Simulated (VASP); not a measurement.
# YBiO2F2 (P1) in VASP: a series of runs

Runs on YBiO2F2. Level: PBEsol. Tasks: single point.

Program: VASP 6.6.1. These are calculated values, not measurements. Logs are shortened: lines on timing, memory, paths and dates and some standing lists are left out, and cuts for length are marked.

## (1) The cell of the first run

The typed cell holds 18 atoms: a = 5.592 Å, b = 5.652 Å, c = 8.843 Å, α = 90.00°, β = 108.43°, γ = 90.00°.

## (2) Single point, PBEsol

INCAR reads:

```
SYSTEM = YBiO2F2
PREC = Accurate ; ENCUT = 520
EDIFF = 1E-6 ; ISMEAR = -1
SIGMA = 0.0689 ; LREAL = Auto
LASPH = .TRUE. ; NELM = 120
ALGO = Normal ; ISIF = 2
LWAVE = .FALSE. ; LCHARG = .FALSE.
GGA = PS ; NBANDS = 93
GGA_COMPAT = .FALSE. ; ISYM = -1
```

KPOINTS reads:

```
explicit points
4
Reciprocal
  0.25000000   0.25000000   0.25000000 2
  0.25000000   0.25000000   0.75000000 2
  0.25000000   0.75000000   0.25000000 2
  0.25000000   0.75000000   0.75000000 2
```

POSCAR reads:

```
YBiO2F2
1.0
   -3.9544911423     -3.9544911423      0.0000000000
    0.0000000000      0.0000000000      5.6519982757
   -3.9544911423      7.9089822846      0.0000000000
Y Bi O F
3 3 6 6
Direct
    0.6480101336     -0.0017372617      0.3418578062
    0.3526261534     -0.0155251286      0.6590481319
    0.0122905826     -0.0014232135      0.0123836413
    0.1631234741      0.4929148708      0.3357804124
    0.8305704953      0.4884601632      0.6726484490
    0.4679237522      0.5067662551     -0.0035922026
    0.4344574152      0.7731907879      0.4899578556
    0.1578745054      0.7279421895      0.8416379117
    0.7723134423      0.7252932149      0.1657364525
    0.3005750400      0.2473535786      0.1804231293
   -0.0192425938      0.2453564089      0.5126643590
    0.6158162738      0.2553695047      0.7907763319
    0.5055798403      0.2484103730      0.4875082357
    0.1285078952      0.1966895505      0.8425166594
    0.8082759286      0.2089480468      0.1702770283
    0.2967384739      0.8088102255      0.1618785604
   -0.0551577920      0.7572166146      0.4852538370
    0.6556428897      0.7740510146      0.8587324836
```

Potentials or basis: VASP PAW PBE potentials, release 64 (Y_sv, Bi_d, O, F).

On the command line:

```bash
$ cat potpaw_PBE.64/Y_sv/POTCAR potpaw_PBE.64/Bi_d/POTCAR potpaw_PBE.64/O/POTCAR potpaw_PBE.64/F/POTCAR > POTCAR
$ mpirun -np 1 vasp_std > vasp.out
```

OUTCAR:

```text
SYSTEM = YBiO2F2
   PREC = Accurate
   ENCUT = 520
   EDIFF = 1E-6
   ISMEAR = -1
   LREAL = Auto
   LASPH = .TRUE.
   NELM = 120
   ISIF = 2
   GGA = PS
   ISYM = -1

 ion  position               nearest neighbor table
   1  0.648  0.998  0.342-  17 2.21  13 2.22  15 2.32  16 2.36   7 2.40  11 2.43   9 2.44  10 2.46
                             2 3.68   3 3.82   4 3.88   5 3.92   4 3.93   5 4.00   6 4.01   4 4.03
   2  0.353  0.984  0.659-   7 2.07  12 2.19  18 2.35  13 2.47  11 2.54  14 2.63  17 2.64   8 2.65
                             1 3.68   5 3.85   5 3.88   4 3.89   6 3.92   4 3.95   3 4.01   1 4.05
   3  0.012  0.999  0.012-  16 2.02  14 2.13  10 2.30  15 2.38  18 2.39   8 2.46   9 2.68  12 2.85
                             6 3.80   1 3.82   6 3.87   4 3.89   4 3.94   5 3.97   2 4.01   1 4.05
   4  0.163  0.493  0.336-  10 2.25   7 2.32  13 2.40  11 2.54  17 2.55   9 2.59  15 2.61  16 2.61
                             1 3.88   2 3.89   6 3.89   3 3.89   1 3.93   3 3.94   2 3.95   1 4.03
   5  0.831  0.488  0.673-  12 2.25  11 2.31   8 2.38  13 2.44  17 2.48  14 2.48  18 2.70   7 2.80
                             6 3.80   2 3.85   2 3.88   1 3.92   3 3.97   1 4.00   3 4.05   2 4.08
   6  0.468  0.507  0.996-   8 2.22   9 2.25  18 2.38  10 2.58  16 2.62  14 2.63  12 2.64  15 2.64
                             5 3.80   3 3.80   3 3.87   4 3.89   2 3.92   1 4.01   1 4.08   3 4.09
   7  0.434  0.773  0.490-   2 2.07   4 2.32   1 2.40   5 2.80
   8  0.158  0.728  0.842-   6 2.22   5 2.38   3 2.46   2 2.65
   9  0.772  0.725  0.166-   6 2.25   1 2.44   4 2.59   3 2.68
  10  0.301  0.247  0.180-   4 2.25   3 2.30   1 2.46   6 2.58
  11  0.981  0.245  0.513-   5 2.31   1 2.43   4 2.54   2 2.54
  12  0.616  0.255  0.791-   2 2.19   5 2.25   6 2.64   3 2.85
  13  0.506  0.248  0.488-   1 2.22   4 2.40   5 2.44   2 2.47
  14  0.129  0.197  0.843-   3 2.13   5 2.48   6 2.63   2 2.63
  15  0.808  0.209  0.170-   1 2.32   3 2.38   4 2.61   6 2.64
  16  0.297  0.809  0.162-   3 2.02   1 2.36   4 2.61   6 2.62
  17  0.945  0.757  0.485-   1 2.21   5 2.48   4 2.55   2 2.64
  18  0.656  0.774  0.859-   2 2.35   6 2.38   3 2.39   5 2.70

IMPORTANT INFORMATION: All symmetrisations will be switched off!
NOSYMM: (Re-)initialisation of all symmetry stuff for point group C_1.

----------------------------------------------------------------------------------------

                                     Primitive cell

  volume of cell :     265.1579

  direct lattice vectors                    reciprocal lattice vectors
    -3.954491142 -3.954491142  0.000000000    -0.168584691 -0.084292345  0.000000000
     0.000000000  0.000000000  5.651998276     0.000000000  0.000000000  0.176928575
    -3.954491142  7.908982285  0.000000000    -0.084292345  0.084292345  0.000000000

  length of vectors
     5.592495006  5.651998276  8.842511011     0.188483414  0.176928575  0.119207378

  position of ions in fractional coordinates (direct lattice)
     0.648010134  0.998262738  0.341857806
     0.352626153  0.984474871  0.659048132
     0.012290583  0.998576787  0.012383641
     0.163123474  0.492914871  0.335780412
     0.830570495  0.488460163  0.672648449
     0.467923752  0.506766255  0.996407797
[... 10 lines left out ...]
     0.944842208  0.757216615  0.485253837
     0.655642890  0.774051015  0.858732484

  ion indices of the primitive-cell ions
   primitive index   ion index
                 1           1
                 2           2
                 3           3
                 4           4
                 5           5
                 6           6
[... 10 lines left out ...]
                17          17
                18          18

----------------------------------------------------------------------------------------

 KPOINTS: explicit points

Read explicit list of k-points.

 Found      4 k-points:

 Following reciprocal coordinates:
            Coordinates               Weight
  0.250000  0.250000  0.250000      0.250000
  0.250000  0.250000  0.750000      0.250000
  0.250000  0.750000  0.250000      0.250000
  0.250000  0.750000  0.750000      0.250000
   k-points           NKPTS =      4   k-points in BZ     NKDIM =      4   number of bands    NBANDS=     93
   number of dos      NEDOS =    301   number of ions     NIONS =     18
   total plane-waves  NPLWV = 123480
   dimension x,y,z NGX =    42 NGY =   42 NGZ =   70
   dimension x,y,z NGXF=    84 NGYF=   84 NGZF=  140
   ions per type =               3   3   6   6
   NGX,Y,Z   is equivalent  to a cutoff of  12.49, 12.35, 13.16 a.u.
   NGXF,Y,Z  is equivalent  to a cutoff of  24.97, 24.71, 26.32 a.u.
 SYSTEM =  YBiO2F2
   PREC   = accura    normal or accurate (medium, high low for compatibility)
   ISTART =      0    job   : 0-new  1-cont  2-samecut
   ICHARG =      2    charge: 1-file 2-atom 10-const
   ISPIN  =      1    spin polarized calculation?
   LNONCOLLINEAR =      F non collinear calculations
   LSORBIT =      F    spin-orbit coupling
   LASPH  =      T    aspherical Exc in radial PAW
   ENCUT  =  520.0 eV  38.22 Ry    6.18 a.u.  10.40 10.51 16.44*2*pi/ulx,y,z
   NELM   =    120;   NELMIN=  2; NELMDL= -5     # of ELM steps
   EDIFF  = 0.1E-05   stopping-criterion for ELM
   LREAL  =      T    real-space projection
   EDIFFG = 0.1E-04   stopping-criterion for IOM
   NSW    =      0    number of steps for IOM
   IBRION =     -1    ionic relax: 0-MD 1-quasi-New 2-CG
   NFREE  =      0    steps in history (QN), initial steepest desc. (CG)
   ISIF   =      2    stress and relaxation
   ISYM   =     -1    0-nonsym 1-usesym 2-fastsym
   POTIM  = 0.5000    time-step for ionic-motion
   TEBEG  =    0.0;   TEEND  =   0.0 temperature during run
   PSTRESS=    0.0 pullay stress
   NELECT =     156.0000    total number of electrons
   NUPDOWN=      -1.0000    fix difference up-down
   EMIN   =  10.00;   EMAX   =-10.00  energy-range for DOS
   EFERMI =   0.00;   METHOD = LEGACY
   ISMEAR =    -1;   SIGMA  =   0.07  broadening in eV -4-tet -1-fermi 0-gaus
   EFERMI_NEDOS =   21; number of points for ismear=-14 and -15
   IALGO  =     38    algorithm
   IMIX   =      4    mixing-type and parameters
     AMIX     =   0.40;   BMIX     =  1.00
     AMIX_MAG =   1.60;   BMIX_MAG =  1.00
  volume/ion in A,a.u.               =      14.73        99.41
  Fermi-wavevector in a.u.,A,eV,Ry     =   1.371771  2.592271 25.602830  1.881755
  Thomas-Fermi vector in A             =   2.497438
   LORBIT       =      0    0 simple, 1 ext, 2 COOP (PROOUT), +10 PAW based schemes
   GGA     = PS    functional components
   LHFCALC =     F    Hartree Fock is set to
   AEXX    =    0.0000 exact exchange contribution
   IVDW    =     0    specifies the selected vdW correction
   LEPSILON=     F    determine dielectric tensor
   LRPA    =     F    only Hartree local field effects (RPA)
 non-spin polarized calculation
  energy-cutoff  :      520.00
  volume of cell :      265.16
 maximum number of plane-waves:      7143
 NGX is ok and might be reduce to    42
   NGX = 21   NGY = 21   NGZ = 33

 number of electron     155.9999995 magnetization

 Free energy of the ion-electron system (eV)
  ---------------------------------------------------
  ext. energy  EPLUGINS =         0.00000000
  ---------------------------------------------------
  free energy    TOTEN  =      -125.42625060 eV

  energy without entropy =     -125.42625060  energy(sigma->0) =     -125.42625060

 E-fermi :   5.2835     XC(G=0): -10.5336

 val. band max:        3.5789622562   @ k =   0.2500   0.7500   0.7500
 cond. band min:       6.8823436307   @ k =   0.2500   0.7500   0.7500
 fundamental gap:      3.3033813745
 Fermi energy:         5.2834732774

 k-point     1 :       0.2500    0.2500    0.2500
  band No.  band energies     occupation
      1     -37.4105      2.00000
      2     -37.2455      2.00000
      3     -37.1472      2.00000
      4     -20.8712      2.00000
      5     -20.2154      2.00000
      6     -19.9480      2.00000
[... 82 lines left out ...]
     89       9.0591      0.00000
     90       9.2368      0.00000

 k-point     2 :       0.2500    0.2500    0.7500
  band No.  band energies     occupation
      1     -37.4105      2.00000
      2     -37.2455      2.00000
      3     -37.1472      2.00000
      4     -20.8715      2.00000
      5     -20.2181      2.00000
      6     -19.9470      2.00000
[... 82 lines left out ...]
     89       9.1956      0.00000
     90       9.2744      0.00000

 k-point     3 :       0.2500    0.7500    0.2500
  band No.  band energies     occupation
      1     -37.4105      2.00000
      2     -37.2455      2.00000
      3     -37.1472      2.00000
      4     -20.8716      2.00000
      5     -20.2179      2.00000
      6     -19.9430      2.00000
[... 82 lines left out ...]
     89       9.0801      0.00000
     90       9.2589      0.00000

 k-point     4 :       0.2500    0.7500    0.7500
  band No.  band energies     occupation
      1     -37.4105      2.00000
      2     -37.2455      2.00000
      3     -37.1472      2.00000
      4     -20.8718      2.00000
      5     -20.2201      2.00000
      6     -19.9427      2.00000
[... 82 lines left out ...]
     89       9.1129      0.00000
     90       9.3268      0.00000
 [bands above 90 left out]

------------------------ aborting loop because EDIFF is reached ----------------------------------------

  FORCE on cell =-STRESS in cart. coord.  units (eV):
  Direction    XX          YY          ZZ          XY          YZ          ZX
  --------------------------------------------------------------------------------------
  -------------------------------------------------------------------------------------
  Total       -3.4040399     -5.7154204     -5.2813592     -1.3683731     -0.1370069      3.0174454
  in kB      -20.5684109    -34.5345878    -31.9118367     -8.2681930     -0.8278441     18.2324703
  external PRESSURE =     -29.0049451 kB  Pullay stress =       0.0000000 kB

 VOLUME and BASIS-vectors are now :
 -----------------------------------------------------------------------------
  energy-cutoff  :      520.00
  volume of cell :      265.16
      direct lattice vectors                 reciprocal lattice vectors
    -3.954491142 -3.954491142  0.000000000    -0.168584691 -0.084292345  0.000000000
     0.000000000  0.000000000  5.651998276     0.000000000  0.000000000  0.176928575
    -3.954491142  7.908982285  0.000000000    -0.084292345  0.084292345  0.000000000

 POSITION                                       TOTAL-FORCE (eV/Angst)
 -----------------------------------------------------------------------------------
     -3.91442      0.14120      5.64218         0.094692     -1.010623     -0.031484
     -4.00066      3.81794      5.56425         0.789045      1.957830      1.073480
     -0.09757      0.04934      5.64395         2.068209      1.034796      0.513568
     -1.97291      2.01061      2.78595         1.253722      1.070140     -0.125225
     -5.94447      2.03548      2.76078        -0.064811     -0.259015     -0.444165
     -5.79069      6.03017      2.86424        -0.892879     -0.317858     -0.327150
[... 10 lines left out ...]
     -5.65530      0.10149      4.27979        -0.525247      0.244661      0.421373
     -5.98858      4.19897      4.37493         0.361800     -0.751700      0.389378
 -----------------------------------------------------------------------------------
    total drift:                               -0.000798     -0.013407      0.007720

  FREE ENERGIE OF THE ION-ELECTRON SYSTEM (eV)
  ---------------------------------------------------
  free  energy   TOTEN  =      -125.4262506022 eV

  energy  without entropy=     -125.4262506021  energy(sigma->0) =     -125.42625060
```

Run time: 2.4 min. Hardware: 1 thread of Intel Xeon 6975P-C (Granite Rapids), shared host; peak memory 0.38 GiB.

Results:

```
Free energy            : -125.4263 eV
Pressure               : -2.9 GPa
Largest force          : 2.369 eV/Å
Band gap on the k mesh : 3.30 eV
```

Forces on the atoms (eV/Å):
```
Y    0.095 -1.011 -0.031
Y    0.789  1.958  1.073
Y    2.068  1.035  0.514
Bi   1.254  1.070 -0.125
Bi  -0.065 -0.259 -0.444
Bi  -0.893 -0.318 -0.327
O   -0.641 -1.180 -0.412
O    0.063 -0.017  0.203
O   -0.468 -0.147  0.169
O    0.166 -0.577  0.433
O   -0.494 -0.579 -0.159
O   -0.812  0.563  0.062
F    0.373  0.613 -0.214
F    0.070 -0.626  0.392
F    0.050 -0.229 -0.349
F   -1.392  0.211 -1.595
F   -0.525  0.245  0.421
F    0.362 -0.752  0.389
```

Stress tensor (GPa, compression positive):
```
-2.06 -0.83  1.82
-0.83 -3.45 -0.08
 1.82 -0.08 -3.19
```

Caveat: the atoms stand as in a frame of molecular dynamics; the PAW data sets were made with another functional, which shifts forces and pressure a little; spin-orbit coupling is left out, which moves the levels of the heavy elements; a shifted mesh leaves out Γ, where band edges can lie. A k mesh can miss the band edges.

(Continued in part 2 of 3.)
